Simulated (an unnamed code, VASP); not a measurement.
# C (Graphite) in two plane-wave programs, part 2 of 2

One calculation is typed for both programs; each brings its own data sets. How far apart do they land? The cell is taken from a series of runs on this material, whose earlier steps may have relaxed, scaled, displaced or heated it; both programs get it as it stands.

VASP 6.6.1 and the unnamed code.

So far: Starting point; VASP: zone-centre phonons, PBEsol.

## 3. The unnamed code: zone-centre phonons, PBEsol

Level of this step: the unnamed code beside VASP: Kohn-Sham DFT, plane waves, PBEsol (unnamed code).

The unnamed code runs on its default PAW (the set named soft_2) files.

The same cell, functional, mesh and smearing now go to the unnamed code, which takes its cutoff from its data sets.

input.yaml

```yaml
crystal:
  lattice:
    - [2.4588630387, 0.0, 0.0]
    - [-1.2294315193, 2.1294378559, 0.0]
    - [0.0, 0.0, 7.2778008114]
  atoms:
    - { symbol: C, position: [0.0, 0.0, 0.75] }
    - { symbol: C, position: [0.0, 0.0, 0.25] }
    - { symbol: C, position: [0.3333333333, 0.6666666667, 0.75] }
    - { symbol: C, position: [0.6666666667, 0.3333333333, 0.25] }
kpoints:
  mp_grid: { grid: [24, 24, 8] }
hamiltonian:
  xc: pbesol
scf:
  occupations: { method: methfessel_paxton, width: 0.2 }
output:
  eigenvalues: true
phonons:
  method: fd
  supercell: [1, 1, 1]
  amplitude: 0.01
```

Started as:

```
$ dft run input.yaml --threads 4 --pin off --max-ram 14336MiB --backend cpu --events-out ev --progress --plain --runs-dir out
```

Numbers of over 12 decimals in the logs are rounded to 6 here.

The program printed:

```text
Engine: dft, aarch64-unknown-linux-gnu
Pseudopotentials: kind: paw
Pseudopotential: C, paw, valence charge 4, recommended cutoff 420 eV (normal), C.paw
Functional definition: PBEsol
  exchange = pbesol_x
  correlation = pbesol_c
Crystal: 4 atoms, lattice volume = 38.107 Å³
Basis set: ecut = 420 eV, 727 PW (Γ), exchange–correlation on 36×36×100 points (8 copies of the dense FFT grid, shifted against one another)
Bands: 12, of which v1, the nominal top of the filled ones, is band 8 counted from 1 (7 counted from 0)
Symmetry: 24 space group operations
k-points: 305 of 4608
Non-local potential: C, projectors of the file, l = 0: 2, l = 1: 2, l = 2: 1
PAW form: soft (Blöchl's): semilocal exchange-correlation on the pseudo side does not see the compensation charge
PAW frozen core: C, regenerated for the run's functional, and the local potential with it (the file was generated under x = pbe(κ = 0.804, μ = 0.219515), c = pbe(β = 0.066725))
PAW one-centre angular grid: C, 110 points (default); XC on 64 Gauss nodes
Initial density: superposition of atomic densities (neutral atoms: chi_scale 0, normalization atom), corrected by the library's trained network
Initial wavefunctions: pseudopotential atomic-orbital guess
Functional: x = pbesol(κ = 0.804, μ = 0.123457), c = pbesol(β = 0.046)
SCF iter   1: F=—  HF=-986.763662 eV  |F-HF|=—  |Δ(HF+E_count)|=         —  Δρ=3.54e-3  dr2=2.41e-3  ethr=1.77e-3  ⟨swp⟩=5.0  Hψ=19897  notcnv=0
preconditioner: auto → none  [metal: Δε(μ)=0.004 eV  Ē_g=15.564 eV  σ=0.200 eV  W_gap=0.02  n_scr=4 (ndim 8)  ℏωp=24.1 eV  f_vac=0.071  D(μ)=0.07/eV (n_scr^D=0)  sad-step TF]
SCF iter   2: F=—  HF=-986.763891 eV  |F-HF|=—  |Δ(HF+E_count)|=   2.29e-4  S|Δr|=    0.00e0  Δρ=2.03e-3  dr2=9.18e-4  ethr=1.51e-5  ⟨swp⟩=1.7  Hψ=7266  notcnv=0
SCF iter   3: F=—  HF=-986.763930 eV  |F-HF|=—  |Δ(HF+E_count)|=   3.95e-5  S|Δr|=    0.00e0  Δρ=3.67e-4  dr2=4.07e-5  ethr=5.74e-6  ⟨swp⟩=2.3  Hψ=6225  notcnv=0
SCF iter   4: F=—  HF=-986.763907 eV  |F-HF|=—  |Δ(HF+E_count)|=   2.32e-5  S|Δr|=    0.00e0  Δρ=1.68e-4  dr2=7.49e-6  ethr=2.55e-7  ⟨swp⟩=2.0  Hψ=5961  notcnv=0
SCF iter   5: F=—  HF=-986.763908 eV  |F-HF|=—  |Δ(HF+E_count)|=   3.60e-7  S|Δr|=    0.00e0  Δρ=4.03e-5  dr2=3.45e-7  ethr=4.68e-8  ⟨swp⟩=2.6  Hψ=6145  notcnv=0
SCF iter   6: F=—  HF=-986.763907 eV  |F-HF|=—  |Δ(HF+E_count)|=   4.83e-7  S|Δr|=    0.00e0  Δρ=7.46e-6  dr2=1.28e-8  ethr=2.15e-9  ⟨swp⟩=2.3  Hψ=5959  notcnv=0
SCF iter   7: F=-986.763907 eV  HF=-986.763907 eV  |F-HF|=1.24e-10  |Δ(HF+E_count)|=   6.59e-9  S|Δr|=    0.00e0  Δρ=1.76e-6  dr2=4.64e-10  ethr=6.25e-12  ⟨swp⟩=3.3  Hψ=15932  notcnv=0
SCF 1 converged in 7 iterations: F = -986.763907 eV  dr2 = 4.64e-10
  greatest PAW one-centre occupation: 0.673 electrons in one spin orbital (limit 2), on the C atom at site 1 (counted from 0), in its partial waves of l = 0
Symmetry: 2 space group operations
k-points: 1450 of 4608 (time reversal used)
Initial density: handed on by an earlier stage of this run
Initial wavefunctions: those handed on with the density
iter 1 solved again at ethr=4.47e-6 eV; its pass at ethr=3.10e-3 eV (dr2=7.15e-4 eV) is discarded
SCF iter   1: F=—  HF=-986.761508 eV  |F-HF|=—  |Δ(HF+E_count)|=         —  Δρ=1.90e-3  dr2=7.32e-4  ethr=4.47e-6  ⟨swp⟩=2.3  Hψ=138726  notcnv=0
preconditioner: auto → none  [metal: Δε(μ)=0.002 eV  Ē_g=15.558 eV  σ=0.200 eV  W_gap=0.01  n_scr=4 (ndim 8)  ℏωp=24.1 eV  f_vac=0.072  D(μ)=0.06/eV (n_scr^D=0)]
SCF iter   2: F=—  HF=-986.761221 eV  |F-HF|=—  |Δ(HF+E_count)|=   2.87e-4  S|Δr|=    0.00e0  Δρ=7.38e-4  dr2=8.86e-5  ethr=4.47e-6  ⟨swp⟩=2.2  Hψ=24788  notcnv=0
[...]
SCF 2 converged in 7 iterations: F = -986.761176 eV  dr2 = 2.06e-11
Symmetry: 6 space group operations
k-points: 449 of 4608 (time reversal used)
[...]
preconditioner: auto → none  [metal: Δε(μ)=0.004 eV  Ē_g=15.559 eV  σ=0.200 eV  W_gap=0.02  n_scr=4 (ndim 8)  ℏωp=24.1 eV  f_vac=0.072  D(μ)=0.07/eV (n_scr^D=0)]
[...]
SCF 3 converged in 8 iterations: F = -986.763065 eV  dr2 = 1.14e-11
  greatest PAW one-centre occupation: 0.673 electrons in one spin orbital (limit 2), on the C atom at site 0 (counted from 0), in its partial waves of l = 0
[...]
SCF iter   7: F=-986.761176 eV  HF=-986.761176 eV  |F-HF|=2.05e-12  |Δ(HF+E_count)|=  7.16e-12  S|Δr|=    0.00e0  Δρ=4.61e-7  dr2=2.30e-11  ethr=1.00e-12  ⟨swp⟩=5.0  Hψ=63451  notcnv=0
SCF 4 converged in 7 iterations: F = -986.761176 eV  dr2 = 2.30e-11
iter 1 solved again at ethr=3.63e-6 eV; its pass at ethr=3.10e-3 eV (dr2=5.81e-4 eV) is discarded
SCF iter   1: F=—  HF=-986.763248 eV  |F-HF|=—  |Δ(HF+E_count)|=         —  Δρ=1.53e-3  dr2=5.52e-4  ethr=3.63e-6  ⟨swp⟩=2.0  Hψ=41933  notcnv=0
preconditioner: auto → none  [metal: Δε(μ)=0.001 eV  Ē_g=15.559 eV  σ=0.200 eV  W_gap=0.01  n_scr=4 (ndim 8)  ℏωp=24.1 eV  f_vac=0.072  D(μ)=0.07/eV (n_scr^D=0)]
SCF iter   2: F=—  HF=-986.763099 eV  |F-HF|=—  |Δ(HF+E_count)|=   1.50e-4  S|Δr|=    0.00e0  Δρ=5.61e-4  dr2=1.01e-4  ethr=3.45e-6  ⟨swp⟩=2.1  Hψ=7377  notcnv=0
SCF iter   3: F=—  HF=-986.763081 eV  |F-HF|=—  |Δ(HF+E_count)|=   1.83e-5  S|Δr|=    0.00e0  Δρ=3.15e-4  dr2=1.94e-5  ethr=6.34e-7  ⟨swp⟩=2.1  Hψ=7243  notcnv=0
SCF iter   4: F=—  HF=-986.763062 eV  |F-HF|=—  |Δ(HF+E_count)|=   1.88e-5  S|Δr|=    0.00e0  Δρ=1.27e-4  dr2=1.82e-6  ethr=1.21e-7  ⟨swp⟩=2.5  Hψ=7198  notcnv=0
SCF iter   5: F=—  HF=-986.763062 eV  |F-HF|=—  |Δ(HF+E_count)|=   4.98e-7  S|Δr|=    0.00e0  Δρ=2.82e-5  dr2=7.64e-8  ethr=1.14e-8  ⟨swp⟩=2.3  Hψ=7948  notcnv=0
SCF iter   6: F=—  HF=-986.763062 eV  |F-HF|=—  |Δ(HF+E_count)|=   2.62e-8  S|Δr|=    0.00e0  Δρ=8.11e-6  dr2=1.89e-8  ethr=4.77e-10  ⟨swp⟩=2.3  Hψ=8743  notcnv=0
SCF iter   7: F=—  HF=-986.763062 eV  |F-HF|=—  |Δ(HF+E_count)|=   3.99e-9  S|Δr|=    0.00e0  Δρ=9.26e-7  dr2=1.46e-10  ethr=1.18e-10  ⟨swp⟩=2.6  Hψ=9276  notcnv=0
SCF iter   8: F=-986.763062 eV  HF=-986.763062 eV  |F-HF|=4.55e-12  |Δ(HF+E_count)|=  3.50e-11  S|Δr|=    0.00e0  Δρ=1.90e-7  dr2=9.58e-12  ethr=1.00e-12  ⟨swp⟩=4.9  Hψ=19041  notcnv=0
SCF 5 converged in 8 iterations: F = -986.763062 eV  dr2 = 9.58e-12
SCF converged after 7 iterations
Stability not checked: this state was not tested for a lower state beside it, because cold or Methfessel-Paxton smearing, or corrected tetrahedra, fill the levels in a way that the test cannot read (fill_not_monotonic; see scf.lower_state_search)
Free energy (F): -986.763907 eV
Harris-Foulkes:  -986.763907 eV  (|F-HF|=1.24e-10)
Internal energy: -986.763577 eV  (E = F + TS)
E sigma→0 (E₀):  -986.763824 eV
Entropy (-TS):   -0.000330 eV (-0.083 meV/atom)
Fermi energy:    6.089808 eV
--- Per-component energies (eV) ---
  E_band       = -48.880094
  E_kinetic    = 363.235729
  E_local      = -701.743919  (includes V_loc(G=0)·N_el)
  E_nonlocal   = 109.673444
  E_hartree    = 222.153808
  E_xc         = -190.333844
  E_vxc        = -236.546374  (∫ρ·V_xc dr)
  E_paw        = -381.923543  (= ΣΔE_a)
  E_vpaw       = -27.806460  (= ΣTr[D̂ρ^β])
  E_aug_tail   = 0.000034  (compensation charges beyond the density's cutoff)
  E_ewald      = -407.909688
  E_core_change = 0.084402  (= ΣΔE_core)
  E_smearing   = -0.000330  (= −TS)
  E_closure    = -0.000000  (closes the sum)
  Σ components = -986.763907   (vs F -986.763907, Δ=0.00e0)
--- Forces (eV/Å), atoms counted from 1 ---
  atom   1  C     -0.00000000    -0.00000000    -0.00000000
  atom   2  C      0.00000000     0.00000000     0.00000000
  atom   3  C      0.00000000     0.00000000     0.00000000
  atom   4  C     -0.00000000    -0.00000000    -0.00000000
  max |Σ_I F_I| component: 7.40e-17 eV/Å
--- Band table (eV; the first three rows and the last of 305) ---
  k-point 0: bands = [... 4 lower, 3.1003, 3.1003, 3.1078, 3.1078, 9.5924, 14.4505, 14.4505, 14.4734]
  k-point 1: bands = [... 4 lower, 3.1007, 3.1007, 3.1076, 3.1076, 9.7393, 14.3595, 14.4514, 14.4514]
  k-point 2: bands = [... 4 lower, 3.1020, 3.1020, 3.1070, 3.1070, 10.1644, 13.5725, 14.4534, 14.4534]
  k-point 304: bands = [... 4 lower, -4.5639, -4.5639, 6.0882, 6.0882, 6.0974, 6.0974, 16.1457, 16.1457]
--- Phonons: 4 displaced members + reference (amplitude 0.01 Å, Σ member SCF iterations 30) ---
  symmetry images taken by strict's conditions (phonons.symmetry_images: auto; settled by no image being taken that strict refuses)
  ASR residual: 8.331e-4 → 0.000e0 eV/Å²; symmetrization residual: 1.025e-4 eV/Å²
  largest component of a force at the reference: 4.4e-16 eV/Å
  ASR residual per site (eV/Å²): 3.85e-4 3.85e-4 8.33e-4 8.33e-4
  Γ frequencies (cm⁻¹): 0.00 0.00 0.00 25.19 25.19 54.74 872.34 874.12 1572.29 1572.29 1573.74 1573.74
  density of states and harmonic sums: on the 29×29×9 q-mesh, interpolated from the force constants of a 1×1×1 supercell (no non-analytic term)
  largest difference from the sums on the solved wave vectors: F 6.06e-1 eV, S 5.57e-4 and C_V 2.49e-4 eV/K
  zero-point energy: 0.665853 eV/cell   skipped modes (ω ≤ 0): 3   left out of the sums: 3.30e-5 of the cell's modes: C_V's classical limit lies that fraction below 3 k_B per atom; for a crystal, a wire or a layer, F and S can be off by more, and a phonons.interpolated_qmesh denser along its periods is the remedy for the sampling
```

The job ended after 35 s (4 threads of Arm Neoverse V2, shared host; peak memory 1.1 GiB).

Reading the cycles: dr2 is the Hartree energy of the density residual (eV), the measure of convergence; HF is the Harris–Foulkes estimate of the energy, which meets the free energy F at convergence.

## 4. Differences

Known differences besides the potentials themselves: the cutoff is 420 eV in the unnamed code and 600 eV in VASP; the unnamed code makes its cores anew for this functional, VASP keeps those of its PBE data sets. Total energies have different zeros and are not compared.

The two programs side by side:

```csv
quantity,unnamed code,VASP,difference
optical mode 1 to 2 (cm⁻¹),25.2,24.9,+0.3
optical mode 3 (cm⁻¹),54.7,54.9,-0.28 %
optical mode 4 (cm⁻¹),872.3,870.6,+0.20 %
optical mode 5 (cm⁻¹),874.1,872.4,+0.20 %
optical mode 6 to 7 (cm⁻¹),1572.3,1577.5,-0.33 %
optical mode 8 to 9 (cm⁻¹),1573.7,1578.5,-0.30 %
```

Modes are paired by rising frequency, not by their patterns, so a pair may set unlike modes beside each other; they are those without the splitting of longitudinal modes.

## 5. Outcome

```json
{
  "r.m.s. difference of the optical zone-centre modes, each program's sorted by frequency (zone-centre phonons, PBEsol)": "3.4 cm⁻¹"
}
```

What this shows: The r.m.s. difference of the optical zone-centre modes, each program's sorted by frequency is 3.4 cm⁻¹ (zone-centre phonons, PBEsol). 1 further pair of this series is not shown here. Such differences can come from data sets, numerical settings and the points named under the comparisons, not from the functional's error against experiment.

[Lines on the potential files, build, host, timing and source positions are cut from VASP's logs without a mark.]

[Logs are printed without paths, hosts, clocks, repeated set-up lines and the standing remarks that a program may print on its own settings, such as how far it seeks lower states.]

[Hosts, paths, dates, database ids (printed as entryN), source tags and the programs' standing remarks are cut or masked in the printed files.]

[VASP runs that did not converge can be left out without a line of their own.]
